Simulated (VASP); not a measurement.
# LaRh (Cmcm) in VASP: single point with PBEsol

Aim: the single point of LaRh with PBEsol.

Program: VASP 6.6.1. These are calculated values, not measurements. Logs are shortened: lines on timing, memory, paths and dates and some standing lists are left out, and cuts for length are marked.

## Step 1: The cell of the first run

Symmetry: Cmcm, No. 63, orthorhombic system. The conventional cell has a = 3.965 Å, b = 11.485 Å, c = 4.148 Å, α = 90.00°, β = 90.00°, γ = 90.00°. La (site symmetry m2m) has 7 Rh at 2.93 to 3.28 Å and 6 La at 3.80 to 3.84 Å within 3.9 Å. Rh (site symmetry m2m) has 2 Rh at 2.90 Å and 7 La at 2.93 to 3.28 Å within 3.8 Å.

## Step 2: Single point, PBEsol

The input, INCAR:

```
SYSTEM = LaRh
ALGO     = Fast           ! electronic algorithm
EDIFF    = 1E-7           ! SCF threshold, eV
ENCUT    = 520            ! plane-wave cutoff, eV
GGA      = PS             ! functional
ISIF     = 2              ! what is computed and relaxed
ISMEAR   = 0              ! smearing method
LASPH    = .TRUE.         ! aspherical terms in the spheres
LCHARG   = .TRUE.         ! write CHGCAR
LELF     = .TRUE.         ! ELF
LREAL    = .FALSE.        ! projectors in reciprocal space
LVHAR    = .TRUE.       
LWAVE    = .FALSE.        ! write WAVECAR
NBANDS   = 34             ! bands
NELM     = 100            ! most SCF steps
PREC     = Accurate       ! precision mode
SIGMA    = 0.1            ! smearing width, eV
```

The input, KPOINTS:

```
k-points
0
G
  6 6 4
  0 0 0
```

The input, POSCAR:

```
LaRh
1.0
    1.9825880000     -5.7422670000      0.0000000000
    1.9825880000      5.7422670000      0.0000000000
    0.0000000000      0.0000000000      4.1475610000
La Rh
2 2
Direct
    0.8613560000      0.1386440000      0.7500000000
    0.1386440000      0.8613560000      0.2500000000
    0.5883990000      0.4116010000      0.7500000000
    0.4116010000      0.5883990000      0.2500000000
```

Potentials or basis: VASP PAW PBE potentials, release 64 (La, Rh_pv).

The run is started by

```console
cat potpaw_PBE.64/La/POTCAR potpaw_PBE.64/Rh_pv/POTCAR > POTCAR
mpirun -np 1 vasp_std > vasp.out
```

OUTCAR:

```text
SYSTEM = LaRh
   EDIFF = 1E-7
   ENCUT = 520
   GGA = PS
   ISIF = 2
   ISMEAR = 0
   LASPH = .TRUE.
   LREAL = .FALSE.
   NELM = 100
   PREC = Accurate

 ion  position               nearest neighbor table
   1  0.861  0.139  0.750-   4 2.93   4 2.93   4 2.93   4 2.93   3 3.13   3 3.28   3 3.28
   2  0.139  0.861  0.250-   3 2.93   3 2.93   3 2.93   3 2.93   4 3.13   4 3.28   4 3.28
   3  0.588  0.412  0.750-   4 2.90   4 2.90   2 2.93   2 2.93   2 2.93   2 2.93   1 3.13   1 3.28
                             1 3.28
   4  0.412  0.588  0.250-   3 2.90   3 2.90   1 2.93   1 2.93   1 2.93   1 2.93   2 3.13   2 3.28
                             2 3.28

  LATTYP: Found a base centered orthorhombic cell.
 ALAT       =     3.9651760000
 B/A-ratio  =     2.8963491154
 C/A-ratio  =     1.0459966972

  Lattice vectors:

 A1 = (   1.9825880000,  -5.7422670000,   0.0000000000)
 A2 = (   1.9825880000,   5.7422670000,   0.0000000000)
 A3 = (   0.0000000000,   0.0000000000,   4.1475610000)

Analysis of symmetry for initial positions (statically):
=====================================================================
 Subroutine PRICEL returns:
 Original cell was already a primitive cell.

 Routine SETGRP: Setting up the symmetry group for a
 base centered orthorhombic supercell.

 Subroutine GETGRP returns: Found  8 space group operations
 (whereof  4 operations were pure point group operations)
 out of a pool of  8 trial point group operations.

The static configuration has the point symmetry C_2h.
 The point group associated with its full space group is D_2h.

Analysis of symmetry for dynamics (positions and initial velocities):
=====================================================================
 Subroutine PRICEL returns:
 Original cell was already a primitive cell.

 Routine SETGRP: Setting up the symmetry group for a
 base centered orthorhombic supercell.

 Subroutine GETGRP returns: Found  8 space group operations
 (whereof  4 operations were pure point group operations)
 out of a pool of  8 trial point group operations.

The dynamic configuration has the point symmetry C_2h.
 The point group associated with its full space group is D_2h.

 Subroutine INISYM returns: Found  8 space group operations
 (whereof  4 operations are pure point group operations),
 and found     1 'primitive' translations

----------------------------------------------------------------------------------------
[... 97 lines left out ...]
   EDIFF  = 0.1E-06   stopping-criterion for ELM
   LREAL  =      F    real-space projection
   EDIFFG = 0.1E-05   stopping-criterion for IOM
   NSW    =      0    number of steps for IOM
   IBRION =     -1    ionic relax: 0-MD 1-quasi-New 2-CG
   NFREE  =      0    steps in history (QN), initial steepest desc. (CG)
   ISIF   =      2    stress and relaxation
   ISYM   =      2    0-nonsym 1-usesym 2-fastsym
   POTIM  = 0.5000    time-step for ionic-motion
   TEBEG  =    0.0;   TEEND  =   0.0 temperature during run
   PSTRESS=    0.0 pullay stress
   NELECT =      52.0000    total number of electrons
   NUPDOWN=      -1.0000    fix difference up-down
   EMIN   =  10.00;   EMAX   =-10.00  energy-range for DOS
   EFERMI =   0.00;   METHOD = LEGACY
   ISMEAR =     0;   SIGMA  =   0.10  broadening in eV -4-tet -1-fermi 0-gaus
   EFERMI_NEDOS =   21; number of points for ismear=-14 and -15
   IALGO  =     68    algorithm
   IMIX   =      4    mixing-type and parameters
     AMIX     =   0.40;   BMIX     =  1.00
     AMIX_MAG =   1.60;   BMIX_MAG =  1.00
  volume/ion in A,a.u.               =      23.61       159.32
  Fermi-wavevector in a.u.,A,eV,Ry     =   1.341827  2.535685 24.497271  1.800499
  Thomas-Fermi vector in A             =   2.470029
   LORBIT       =      0    0 simple, 1 ext, 2 COOP (PROOUT), +10 PAW based schemes
   GGA     = PS    functional components
   LHFCALC =     F    Hartree Fock is set to
   AEXX    =    0.0000 exact exchange contribution
   IVDW    =     0    specifies the selected vdW correction
   LEPSILON=     F    determine dielectric tensor
   LRPA    =     F    only Hartree local field effects (RPA)
 non-spin polarized calculation
 RMM-DIIS sequential band-by-band and
 Gauss-broadening in eV      SIGMA  =   0.10
  energy-cutoff  :      520.00
  volume of cell :       94.44
 maximum number of plane-waves:      2566
 NGX is ok and might be reduce to    48
   NGX = 23   NGY = 23   NGZ = 15

 number of electron      52.0000007 magnetization

 Free energy of the ion-electron system (eV)
  ---------------------------------------------------
  ext. energy  EPLUGINS =         0.00000000
  ---------------------------------------------------
  free energy    TOTEN  =       -29.61749173 eV

  energy without entropy =      -29.60798865  energy(sigma->0) =      -29.61274019

 E-fermi :   9.0649     XC(G=0): -11.2895

 val. band max:        9.0240831615   @ k =   0.5000   0.0000   0.2500
 cond. band min:       9.0872166024   @ k =   0.3333   0.3333   0.0000
 fundamental gap:      0.0631334409
 Fermi energy:         9.0648583885

 k-point     1 :       0.0000    0.0000    0.0000
  band No.  band energies     occupation
      1     -36.4257      2.00000
      2     -36.3890      2.00000
      3     -36.3857      2.00000
      4     -36.3711      2.00000
      5     -36.3418      2.00000
      6     -36.3055      2.00000
[... 877 lines left out ...]
     33      12.0146      0.00000
     34      12.2862      0.00000

 [... further k-points ...]

------------------------ aborting loop because EDIFF is reached ----------------------------------------

  FORCE on cell =-STRESS in cart. coord.  units (eV):
  Direction    XX          YY          ZZ          XY          YZ          ZX
  --------------------------------------------------------------------------------------
  -------------------------------------------------------------------------------------
  Total       -2.0276830     -2.0985056     -1.8277378      0.0000000      0.0000000      0.0000000
  in kB      -34.4010747    -35.6026304    -31.0088625      0.0000000      0.0000000      0.0000000
  external PRESSURE =     -33.6708559 kB  Pullay stress =       0.0000000 kB

 VOLUME and BASIS-vectors are now :
 -----------------------------------------------------------------------------
  energy-cutoff  :      520.00
  volume of cell :       94.44
      direct lattice vectors                 reciprocal lattice vectors
     1.982588000 -5.742267000  0.000000000     0.252195615 -0.087073624  0.000000000
     1.982588000  5.742267000  0.000000000     0.252195615  0.087073624  0.000000000
     0.000000000  0.000000000  4.147561000     0.000000000  0.000000000  0.241105556

 POSITION                                       TOTAL-FORCE (eV/Angst)
 -----------------------------------------------------------------------------------
      1.98259     -4.15001      3.11067         0.000000     -0.041515      0.000000
      1.98259      4.15001      1.03689         0.000000      0.041515     -0.000000
      1.98259     -1.01522      3.11067         0.000000      0.132898      0.000000
      1.98259      1.01522      1.03689         0.000000     -0.132898     -0.000000
 -----------------------------------------------------------------------------------
    total drift:                                0.000000      0.000000     -0.000000

  FREE ENERGIE OF THE ION-ELECTRON SYSTEM (eV)
  ---------------------------------------------------
  free  energy   TOTEN  =       -29.6174917343 eV

  energy  without entropy=      -29.6079886519  energy(sigma->0) =      -29.61274019
```

stdout:

```text
POSCAR found type information on POSCAR LaRh
 POSCAR found :  2 types and       4 ions
 scaLAPACK will be used
 -----------------------------------------------------------------------------
|                                                                             |
[... 71 lines left out ...]
 num prob WARNING in EDDRMM: call to ZHEGV failed, returncode =   8  4     27
WARNING in EDDRMM: call to ZHEGV failed, returncode =   6  3     19
 num prob  num prob RMM:  48    -0.296174916256E+02   -0.14371E-06   -0.14924E-06  3157   0.819E-03    0.649E-04
 num prob WARNING in EDDRMM: call to ZHEGV failed, returncode =   6  3     23
 num prob  num prob RMM:  49    -0.296174917536E+02   -0.12798E-06   -0.14432E-06  2973   0.668E-03    0.298E-04
WARNING in EDDRMM: call to ZHEGV failed, returncode =   8  4     15
WARNING in EDDRMM: call to ZHEGV failed, returncode =   6  3     24
```

Run time: 9.8 min. Hardware: 1 thread of AMD EPYC 9R45 (Zen 5), shared host; peak memory 0.3 GiB.

Results:

```
Free energy            : -29.6175 eV
Pressure               : -3.4 GPa
Largest force          : 0.133 eV/Å
Band gap on the k mesh : zero (band 26 reaches 9.09 eV, above the bottom of band 27 at 8.86 eV)
```

Forces in eV/Å, atoms in the order of the input:
```
La   0.000 -0.042  0.000
La   0.000  0.042  0.000
Rh   0.000  0.133  0.000
Rh   0.000 -0.133  0.000
```

Levels at points of the mesh, in eV from the Fermi level:
```tsv
k point	band 24	band 25	band 26	band 27	band 28	band 29
(0.00, 0.00, 0.00)	-1.06	-1.00	-0.52	1.81	1.81	2.37
(0.50, 0.00, 0.00)	-0.95	-0.81	-0.64	0.17	1.03	1.37
(0.50, 0.50, 0.00)	-1.01	-0.96	-0.73	0.54	1.76	2.28
(0.00, 0.00, 0.50)	-1.27	-0.46	-0.46	1.22	1.22	1.71
(0.50, 0.00, 0.50)	-1.11	-0.68	-0.68	1.66	1.66	1.92
(0.50, 0.50, 0.50)	-1.47	-1.07	-1.07	0.97	0.97	2.17
```

Caveat: the k points lie up to 0.38 Å⁻¹ apart; the PAW data sets were made with another functional, which shifts forces and pressure a little; spin-orbit coupling is left out, which moves the levels of the heavy elements.
